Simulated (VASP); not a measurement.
# MnS, DFT+U run: which settings are enough?

MnS, F-43m (no. 216), 4 atoms in the cell. PBE, DFT+U; PAW potentials Mn_pv, S (PBE set). VASP 6.6.1.

Wanted: pressure within 0.5 GPa; gap within 0.02 eV; site moments within 0.02 μB; forces within 0.01 eV/Å.

U: 6 eV on Mn d; Moments started: antiparallel; LDAUTYPE: 2.

POSCAR:
```
MnS
1.0
    0.0000000000      2.4734634191      2.4734634191
    0.0000000000     -2.4734634191      2.4734634191
    4.9469268382      0.0000000000      0.0000000000
Mn S
2 2
Direct
    0.0000000000      0.0000000000      0.0000000000
    0.5000000000      0.5000000000      0.5000000000
    0.5000000000      0.0000000000      0.7500000000
    0.0000000000      0.5000000000      0.2500000000
```

The series start from LMAXMIX: 4; Density mixing: linear for magnets; Electronic algorithm: Normal; k-point spacing (1/Å): 0.35; Cutoff (eV): 430; Precision mode: Accurate. Each series keeps the choices made before it, and each single choice may use up half of a tolerance.

## LMAXMIX

| LMAXMIX | Pressure (GPa) | Gap (eV) | Site moments, largest deviation (μB) | Forces, largest deviation (eV/Å) | SCF iterations | Time (s) |
|---|---|---|---|---|---|---|
| 4 | 57.06 | 1.671 | 0.000 | 0.000 | 17 | 14 |
| 2 | 57.05 | 1.671 | 0.000 | 0.000 | 17 | 13 |

Chosen: 4; no other choice that stays within half of the tolerance saves 30 % of the time.

## Density mixing

| Density mixing | Pressure (GPa) | Gap (eV) | Site moments, largest deviation (μB) | Forces, largest deviation (eV/Å) | SCF iterations |
|---|---|---|---|---|---|
| linear for magnets | 57.06 | 1.671 | 0.000 | 0.000 | 17 |
| default | 57.00 | 1.671 | 0.000 | 0.000 | 15 |
| AMIX 0.2, AMIX_MAG 0.8 | 57.04 | 1.671 | 0.000 | 0.000 | 17 |

Chosen: linear for magnets.

## Electronic algorithm

| Electronic algorithm | Pressure (GPa) | Gap (eV) | Site moments, largest deviation (μB) | Forces, largest deviation (eV/Å) | SCF iterations |
|---|---|---|---|---|---|
| Normal | 57.06 | 1.671 | 0.000 | 0.000 | 17 |
| Fast | 57.14 | 1.672 | 0.000 | 0.000 | 18 |
| All | 57.04 | 1.671 | 0.000 | 0.000 | 20 |
| Damped | 57.04 | 1.671 | 0.000 | 0.000 | 24 |

Chosen: Normal.

## k-point spacing (1/Å)

| k-point spacing (1/Å) | Pressure (GPa) | Gap (eV) | Site moments, largest deviation (μB) | Forces, largest deviation (eV/Å) | SCF iterations |
|---|---|---|---|---|---|
| 0.6 | 57.13 | 2.185 | 0.009 | 0.000 | 17 |
| 0.45 | 57.13 | 1.716 | 0.002 | 0.000 | 17 |
| 0.35 | 57.06 | 1.671 | 0.001 | 0.000 | 17 |
| 0.27 | 57.06 | 1.753 | 0.001 | 0.000 | 17 |
| 0.2 (reference) | 57.07 | 1.716 | 0.000 | 0.000 | 17 |

Chosen: 0.2; the next looser run is off by more than half of the tolerance, so convergence isn't shown beyond this value.

## Cutoff (eV)

| Cutoff (eV) | Pressure (GPa) | Gap (eV) | Site moments, largest deviation (μB) | Forces, largest deviation (eV/Å) | SCF iterations | Time (s) |
|---|---|---|---|---|---|---|
| 300 | 56.98 | 1.717 | 0.006 | 0.000 | 17 | 16 |
| 360 | 57.00 | 1.716 | 0.002 | 0.000 | 17 | 20 |
| 430 | 57.07 | 1.716 | 0.000 | 0.000 | 17 | 24 |
| 520 | 57.54 | 1.716 | 0.000 | 0.000 | 17 | 33 |
| 700 (reference) | 57.56 | 1.717 | 0.000 | 0.000 | 17 | 45 |

Chosen: 520, the loosest value from which every tighter one stays within half of the tolerance.

## Precision mode

| Precision mode | Pressure (GPa) | Gap (eV) | Site moments, largest deviation (μB) | Forces, largest deviation (eV/Å) | SCF iterations | Time (s) |
|---|---|---|---|---|---|---|
| Accurate | 57.54 | 1.716 | 0.000 | 0.000 | 17 | 33 |
| Normal | 57.53 | 1.716 | 0.000 | 0.000 | 17 | 18 |

Chosen: Normal, the fastest of those that stay within half of the tolerance.

## All choices together

| Input | Pressure (GPa) | Gap (eV) | Site moments, largest deviation (μB) | Forces, largest deviation (eV/Å) | Time (s) |
|---|---|---|---|---|---|
| U tags alone: default cutoff, precision, mixing, smearing and parallel starting moments (naive) | 50.13 | 0.000 | 8.614 | 0.000 | 33 |
| chosen settings | 57.53 | 1.716 | 0.000 | 0.000 | 18 |
| reference settings throughout | 57.56 | 1.717 | 0.000 | 0.000 | 45 |

The chosen settings stay within the tolerance of the reference run, but the reference itself isn't shown to be converged in: k-point spacing (1/Å).

Values of the reference run: Site moments: 4.228, -4.228, 0, 0 μB.

## The input

INCAR:
```
ALGO = Normal
AMIX = 0.2
AMIX_MAG = 0.8
BMIX = 1E-4
BMIX_MAG = 1E-4
EDIFF = 1E-6
ENCUT = 520
GGA = PE
ISIF = 2
ISMEAR = 0
ISPIN = 2
LASPH = T
LCHARG = F
LDAU = T
LDAUJ = 0 0
LDAUL = 2 -1
LDAUPRINT = 1
LDAUTYPE = 2
LDAUU = 6 0
LMAXMIX = 4
LORBIT = 11
LREAL = F
LWAVE = F
MAGMOM = 5 -5 0 0
NELM = 200
PREC = Normal
SIGMA = 0.05
```

KPOINTS:
```
Automatic mesh
0
Gamma
  9 9 7
  0 0 0
```

Commands:
```
cat potpaw_PBE.64/Mn_pv/POTCAR potpaw_PBE.64/S/POTCAR > POTCAR
mpirun -np 4 vasp_std > vasp.out
```

Limits: The series keep one set of starting moments.

The chosen input took VASP 6.6.1 18 s on 4 cores (AMD EPYC 9R45 (Zen 5)), a shared host.

## An input that fails: U typed against the POSCAR's order of elements

It runs to its end, but against the unchanged starting input it is off by 39.02 GPa in the pressure, 1.671 eV in the gap, 1.685 μB in the site moments, 0.000 eV/Å in the forces.

Changes against the starting input:
```
- NELM = 200
- LDAUL = 2 -1
- LDAUU = 6 0
+ NELM = 60
+ LDAUL = -1 2
+ LDAUU = 0 6
```
